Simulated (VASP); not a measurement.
# TiRe (P4/mmm) in VASP: single point with PBEsol

Aim: the single point of TiRe with PBEsol.

Everything below comes from runs of VASP 6.6.1. Logs are shortened: lines on timing, memory, paths and dates and some standing lists are left out, and cuts for length are marked.

### Step 1. The cell of the first run

Symmetry: P4/mmm, No. 123, tetragonal system. The conventional cell has a = 3.367 Å, b = 3.367 Å, c = 3.243 Å, α = 90.00°, β = 90.00°, γ = 90.00°. Within 3.8 Å of Ti (site symmetry 4/mmm) lie 8 Re at 2.88 Å and 6 Ti at 3.24 to 3.37 Å. Within 3.8 Å of Re (site symmetry 4/mmm) lie 8 Ti at 2.88 Å and 6 Re at 3.24 to 3.37 Å.

### Step 2. Single point, PBEsol (strain +0.080 along x and y, +0.040 along z)

INCAR reads:

```
PREC     = Accurate       # precision mode
ENCUT    = 520            # plane-wave cutoff, eV
EDIFF    = 1E-6           # SCF threshold, eV
ISMEAR   = 0              # smearing method
SIGMA    = 0.15           # smearing width, eV
LREAL    = False          # projectors in reciprocal space
LASPH    = True           # aspherical terms in the spheres
NELM     = 60             # most SCF steps
ALGO     = Fast           # electronic algorithm
ISIF     = 2              # what is computed and relaxed
LWAVE    = False          # write WAVECAR
LCHARG   = False          # write CHGCAR
GGA      = PS             # functional
NBANDS   = 16             # bands
```

KPOINTS reads:

```
regular mesh
0
Gamma
  16 16 16
```

POSCAR reads:

```
TiRe
1.0
    3.3674400000      0.0000000000      0.0000000000
    0.0000000000      3.3674400000      0.0000000000
    0.0000000000      0.0000000000      3.2427200000
Ti Re
1 1
Direct
    0.5000000000      0.5000000000      0.5000000000
    0.0000000000      0.0000000000      0.0000000000
```

Potentials or basis: VASP PAW PBE potentials, release 64 (Ti_sv, Re).

Started as:

```bash
$ cat potpaw_PBE.64/Ti_sv/POTCAR potpaw_PBE.64/Re/POTCAR > POTCAR
$ mpirun -np 1 vasp_std > vasp.out
```

OUTCAR:

```text
PREC = Accurate
   ENCUT = 520
   EDIFF = 1E-6
   ISMEAR = 0
   LREAL = False
   LASPH = True
   NELM = 60
   ISIF = 2
   GGA = PS

 ion  position               nearest neighbor table
   1  0.500  0.500  0.500-   2 2.88   2 2.88   2 2.88   2 2.88   2 2.88   2 2.88   2 2.88   2 2.88

   2  0.000  0.000  0.000-   1 2.88   1 2.88   1 2.88   1 2.88   1 2.88   1 2.88   1 2.88   1 2.88

  LATTYP: Found a simple tetragonal cell.
 ALAT       =     3.3674400000
 C/A-ratio  =     0.9629629630

  Lattice vectors:

 A1 = (   3.3674400000,   0.0000000000,   0.0000000000)
 A2 = (   0.0000000000,   3.3674400000,   0.0000000000)
 A3 = (   0.0000000000,   0.0000000000,   3.2427200000)

Analysis of symmetry for initial positions (statically):
=====================================================================
 Subroutine PRICEL returns:
 Original cell was already a primitive cell.

 Routine SETGRP: Setting up the symmetry group for a
 simple tetragonal supercell.

 Subroutine GETGRP returns: Found 16 space group operations
 (whereof 16 operations were pure point group operations)
 out of a pool of 16 trial point group operations.

The static configuration has the point symmetry D_4h.

Analysis of symmetry for dynamics (positions and initial velocities):
=====================================================================
 Subroutine PRICEL returns:
 Original cell was already a primitive cell.

 Routine SETGRP: Setting up the symmetry group for a
 simple tetragonal supercell.

 Subroutine GETGRP returns: Found 16 space group operations
 (whereof 16 operations were pure point group operations)
 out of a pool of 16 trial point group operations.

The dynamic configuration has the point symmetry D_4h.

 Subroutine INISYM returns: Found 16 space group operations
 (whereof 16 operations are pure point group operations),
 and found     1 'primitive' translations

----------------------------------------------------------------------------------------

                                     Primitive cell

  volume of cell :      36.7713

  direct lattice vectors                    reciprocal lattice vectors
     3.367440000  0.000000000  0.000000000     0.296961490  0.000000000  0.000000000
     0.000000000  3.367440000  0.000000000     0.000000000  0.296961490  0.000000000
     0.000000000  0.000000000  3.242720000     0.000000000  0.000000000  0.308383086

  length of vectors
     3.367440000  3.367440000  3.242720000     0.296961490  0.296961490  0.308383086

  position of ions in fractional coordinates (direct lattice)
     0.500000000  0.500000000  0.500000000
     0.000000000  0.000000000  0.000000000

  ion indices of the primitive-cell ions
   primitive index   ion index
                 1           1
                 2           2

----------------------------------------------------------------------------------------

 KPOINTS: regular mesh

Automatic generation of k-mesh.
 Grid dimensions read from file:
 generate k-points for:   16   16   16

 Generating k-lattice:

  Cartesian coordinates                     Fractional coordinates (reciprocal lattice)
     0.018560093  0.000000000  0.000000000     0.062500000  0.000000000  0.000000000
     0.000000000  0.018560093  0.000000000     0.000000000  0.062500000  0.000000000
     0.000000000  0.000000000  0.019273943     0.000000000  0.000000000  0.062500000

  Length of vectors
     0.018560093  0.018560093  0.019273943

  Shift w.r.t. Gamma in fractional coordinates (k-lattice)
     0.000000000  0.000000000  0.000000000

 Subroutine IBZKPT returns following result:
 ===========================================

 Found    405 irreducible k-points:

 Following reciprocal coordinates:
            Coordinates               Weight
  0.000000  0.000000  0.000000      1.000000
  0.062500  0.000000  0.000000      4.000000
  0.125000  0.000000  0.000000      4.000000
  0.187500  0.000000  0.000000      4.000000
  0.250000  0.000000  0.000000      4.000000
  0.312500  0.000000  0.000000      4.000000
[... 16 lines left out ...]
  0.437500  0.125000  0.000000      8.000000
  0.500000  0.125000  0.000000      4.000000
 [... further k-points ...]
   k-points           NKPTS =    405   k-points in BZ     NKDIM =    405   number of bands    NBANDS=     16
   number of dos      NEDOS =    301   number of ions     NIONS =      2
   total plane-waves  NPLWV =  18816
   dimension x,y,z NGX =    28 NGY =   28 NGZ =   24
   dimension x,y,z NGXF=    56 NGYF=   56 NGZF=   48
   ions per type =               1   1
   NGX,Y,Z   is equivalent  to a cutoff of  13.82, 13.82, 12.30 a.u.
   NGXF,Y,Z  is equivalent  to a cutoff of  27.65, 27.65, 24.61 a.u.
 SYSTEM =  unknown system
   PREC   = accura    normal or accurate (medium, high low for compatibility)
   ISTART =      0    job   : 0-new  1-cont  2-samecut
   ICHARG =      2    charge: 1-file 2-atom 10-const
   ISPIN  =      1    spin polarized calculation?
   LNONCOLLINEAR =      F non collinear calculations
   LSORBIT =      F    spin-orbit coupling
   LASPH  =      T    aspherical Exc in radial PAW
   ENCUT  =  520.0 eV  38.22 Ry    6.18 a.u.   6.26  6.26  6.03*2*pi/ulx,y,z
   NELM   =     60;   NELMIN=  2; NELMDL= -5     # of ELM steps
   EDIFF  = 0.1E-05   stopping-criterion for ELM
   LREAL  =      F    real-space projection
   EDIFFG = 0.1E-04   stopping-criterion for IOM
   NSW    =      0    number of steps for IOM
   IBRION =     -1    ionic relax: 0-MD 1-quasi-New 2-CG
   NFREE  =      0    steps in history (QN), initial steepest desc. (CG)
   ISIF   =      2    stress and relaxation
   ISYM   =      2    0-nonsym 1-usesym 2-fastsym
   POTIM  = 0.5000    time-step for ionic-motion
   TEBEG  =    0.0;   TEEND  =   0.0 temperature during run
   PSTRESS=    0.0 pullay stress
   NELECT =      19.0000    total number of electrons
   NUPDOWN=      -1.0000    fix difference up-down
   EMIN   =  10.00;   EMAX   =-10.00  energy-range for DOS
   EFERMI =   0.00;   METHOD = LEGACY
   ISMEAR =     0;   SIGMA  =   0.15  broadening in eV -4-tet -1-fermi 0-gaus
   EFERMI_NEDOS =   21; number of points for ismear=-14 and -15
   IALGO  =     68    algorithm
   IMIX   =      4    mixing-type and parameters
     AMIX     =   0.40;   BMIX     =  1.00
     AMIX_MAG =   1.60;   BMIX_MAG =  1.00
  volume/ion in A,a.u.               =      18.39       124.07
  Fermi-wavevector in a.u.,A,eV,Ry     =   1.313680  2.482496 23.480329  1.725756
  Thomas-Fermi vector in A             =   2.443986
   LORBIT       =      0    0 simple, 1 ext, 2 COOP (PROOUT), +10 PAW based schemes
   GGA     = PS    functional components
   LHFCALC =     F    Hartree Fock is set to
   AEXX    =    0.0000 exact exchange contribution
   IVDW    =     0    specifies the selected vdW correction
   LEPSILON=     F    determine dielectric tensor
   LRPA    =     F    only Hartree local field effects (RPA)
 non-spin polarized calculation
 RMM-DIIS sequential band-by-band and
 Gauss-broadening in eV      SIGMA  =   0.15
  energy-cutoff  :      520.00
  volume of cell :       36.77
 maximum number of plane-waves:      1008
 NGX is ok and might be reduce to    28
   NGX = 13   NGY = 13   NGZ = 13

 number of electron      19.0000006 magnetization

 Free energy of the ion-electron system (eV)
  ---------------------------------------------------
  ext. energy  EPLUGINS =         0.00000000
  ---------------------------------------------------
  free energy    TOTEN  =       -21.53061345 eV

  energy without entropy =      -21.50636761  energy(sigma->0) =      -21.51849053

 E-fermi :   5.9518     XC(G=0): -12.0073

 val. band max:        5.9507759143   @ k =   0.0625   0.0625   0.1250
 cond. band min:       5.9573754855   @ k =   0.3125   0.0625   0.1875
 fundamental gap:      0.0065995712
 Fermi energy:         5.9518143022

 k-point     1 :       0.0000    0.0000    0.0000
  band No.  band energies     occupation
      1     -50.4353      2.00000
      2     -26.7070      2.00000
      3     -26.7070      2.00000
      4     -26.6845      2.00000
      5      -0.8877      2.00000
      6       2.8465      2.00000
[... 8 lines left out ...]
     15       9.7040      0.00000
     16      13.6284      0.00000

 k-point     2 :       0.0625    0.0000    0.0000
  band No.  band energies     occupation
      1     -50.4350      2.00000
      2     -26.7105      2.00000
      3     -26.7069      2.00000
      4     -26.6844      2.00000
      5      -0.8204      2.00000
      6       2.8870      2.00000
[... 8 lines left out ...]
     15       9.5805      0.00000
     16      13.3408      0.00000

 k-point     3 :       0.1250    0.0000    0.0000
  band No.  band energies     occupation
      1     -50.4342      2.00000
      2     -26.7206      2.00000
      3     -26.7066      2.00000
      4     -26.6840      2.00000
      5      -0.6218      2.00000
      6       3.0010      2.00000
[... 8 lines left out ...]
     15       9.4704      0.00000
     16      12.6143      0.00000

 k-point     4 :       0.1875    0.0000    0.0000
  band No.  band energies     occupation
      1     -50.4329      2.00000
      2     -26.7357      2.00000
      3     -26.7061      2.00000
      4     -26.6835      2.00000
      5      -0.3016      2.00000
      6       3.1709      2.00000
[... 8 lines left out ...]
     15       9.2961      0.00000
     16      11.6988      0.00000

 k-point     5 :       0.2500    0.0000    0.0000
  band No.  band energies     occupation
      1     -50.4315      2.00000
      2     -26.7534      2.00000
      3     -26.7056      2.00000
      4     -26.6828      2.00000
      5       0.1222      2.00000
      6       3.3760      2.00000
[... 8 lines left out ...]
     15       9.0708      0.00000
     16      10.7769      0.00000

 k-point     6 :       0.3125    0.0000    0.0000
  band No.  band energies     occupation
      1     -50.4301      2.00000
      2     -26.7711      2.00000
      3     -26.7051      2.00000
      4     -26.6822      2.00000
      5       0.6199      2.00000
      6       3.5244      2.00000
[... 8 lines left out ...]
     15       8.8131      0.00000
     16       9.9853      0.00000

 k-point     7 :       0.3750    0.0000    0.0000
  band No.  band energies     occupation
      1     -50.4288      2.00000
      2     -26.7860      2.00000
      3     -26.7046      2.00000
      4     -26.6816      2.00000
      5       1.1407      2.00000
      6       3.5748      2.00000
[... 8 lines left out ...]
     15       8.5745      0.00000
     16       9.4612      0.00000

 k-point     8 :       0.4375    0.0000    0.0000
  band No.  band energies     occupation
      1     -50.4280      2.00000
      2     -26.7959      2.00000
      3     -26.7043      2.00000
      4     -26.6813      2.00000
      5       1.5880      2.00000
      6       3.5145      2.00000
[... 8 lines left out ...]
     15       8.4209      0.00000
     16       9.2526      0.00000

 k-point     9 :       0.5000    0.0000    0.0000
  band No.  band energies     occupation
      1     -50.4277      2.00000
      2     -26.7994      2.00000
      3     -26.7042      2.00000
      4     -26.6811      2.00000
      5       1.7823      2.00000
      6       3.4552      2.00000
[... 8 lines left out ...]
     15       8.3429      0.00000
     16       9.2103      0.00000
[... 172 lines left out ...]
 k-point    19 :       0.1875    0.1250    0.0000
  band No.  band energies     occupation
      1     -50.4319      2.00000
      2     -26.7349      2.00000
      3     -26.7187      2.00000
      4     -26.6827      2.00000
      5      -0.0557      2.00000
      6       3.2689      2.00000
[... 8 lines left out ...]
     15       9.6461      0.00000
     16      12.3699      0.00000

 k-point    20 :       0.2500    0.1250    0.0000
  band No.  band energies     occupation
      1     -50.4306      2.00000
      2     -26.7521      2.00000
      3     -26.7179      2.00000
      4     -26.6819      2.00000
      5       0.3507      2.00000
      6       3.4211      2.00000
[... 8 lines left out ...]
     15       9.5129      0.00000
     16      11.3797      0.00000

 k-point    21 :       0.3125    0.1250    0.0000
  band No.  band energies     occupation
      1     -50.4292      2.00000
      2     -26.7692      2.00000
      3     -26.7170      2.00000
      4     -26.6812      2.00000
      5       0.8252      2.00000
      6       3.5442      2.00000
[... 8 lines left out ...]
     15       9.3036      0.00000
     16      10.4730      0.00000

 k-point    22 :       0.3750    0.1250    0.0000
  band No.  band energies     occupation
      1     -50.4280      2.00000
      2     -26.7837      2.00000
      3     -26.7162      2.00000
      4     -26.6805      2.00000
      5       1.3196      2.00000
      6       3.5580      2.00000
[... 8 lines left out ...]
     15       9.0455      0.00000
     16       9.7537      0.00000

 k-point    23 :       0.4375    0.1250    0.0000
  band No.  band energies     occupation
      1     -50.4272      2.00000
      2     -26.7934      2.00000
      3     -26.7157      2.00000
      4     -26.6800      2.00000
      5       1.7462      2.00000
      6       3.4517      2.00000
[... 8 lines left out ...]
     15       8.7683      0.00000
     16       9.3429      0.00000

 k-point    24 :       0.5000    0.1250    0.0000
  band No.  band energies     occupation
      1     -50.4269      2.00000
      2     -26.7968      2.00000
      3     -26.7155      2.00000
      4     -26.6799      2.00000
      5       1.9348      2.00000
      6       3.3697      2.00000
[... 8 lines left out ...]
     15       8.5731      0.00000
     16       9.2339      0.00000

 [... further k-points ...]
[... 5 lines left out ...]
  --------------------------------------------------------------------------------------
  -------------------------------------------------------------------------------------
  Total       -8.2284313     -8.2284313     -7.4484824      0.0000000      0.0000000      0.0000000
  in kB     -358.5241769   -358.5241769   -324.5407210      0.0000000      0.0000000      0.0000000
  external PRESSURE =    -347.1963583 kB  Pullay stress =       0.0000000 kB

 VOLUME and BASIS-vectors are now :
 -----------------------------------------------------------------------------
  energy-cutoff  :      520.00
  volume of cell :       36.77
      direct lattice vectors                 reciprocal lattice vectors
     3.367440000  0.000000000  0.000000000     0.296961490  0.000000000  0.000000000
     0.000000000  3.367440000  0.000000000     0.000000000  0.296961490  0.000000000
     0.000000000  0.000000000  3.242720000     0.000000000  0.000000000  0.308383086

 POSITION                                       TOTAL-FORCE (eV/Angst)
 -----------------------------------------------------------------------------------
      1.68372      1.68372      1.62136         0.000000      0.000000      0.000000
      0.00000      0.00000      0.00000         0.000000      0.000000      0.000000
 -----------------------------------------------------------------------------------
    total drift:                                0.000000      0.000000      0.000000

  FREE ENERGIE OF THE ION-ELECTRON SYSTEM (eV)
  ---------------------------------------------------
  free  energy   TOTEN  =       -21.5306134535 eV

  energy  without entropy=      -21.5063676064  energy(sigma->0) =      -21.51849053
```

It took 14 min on 1 thread of Intel Xeon 8259CL, shared host; peak memory 0.37 GiB.

Results:

```
Free energy            : -21.5306 eV
Pressure               : -34.7 GPa
Band gap on the k mesh : zero (an odd number of electrons rules out a gap without spin polarisation)
```

Caveat: the cell differs from its parent crystal (strain +0.080 along x and y, +0.040 along z); the cell stands under tension; the PAW data sets were made with another functional, which shifts forces and pressure a little; spin-orbit coupling is left out, which moves the levels of the heavy elements.
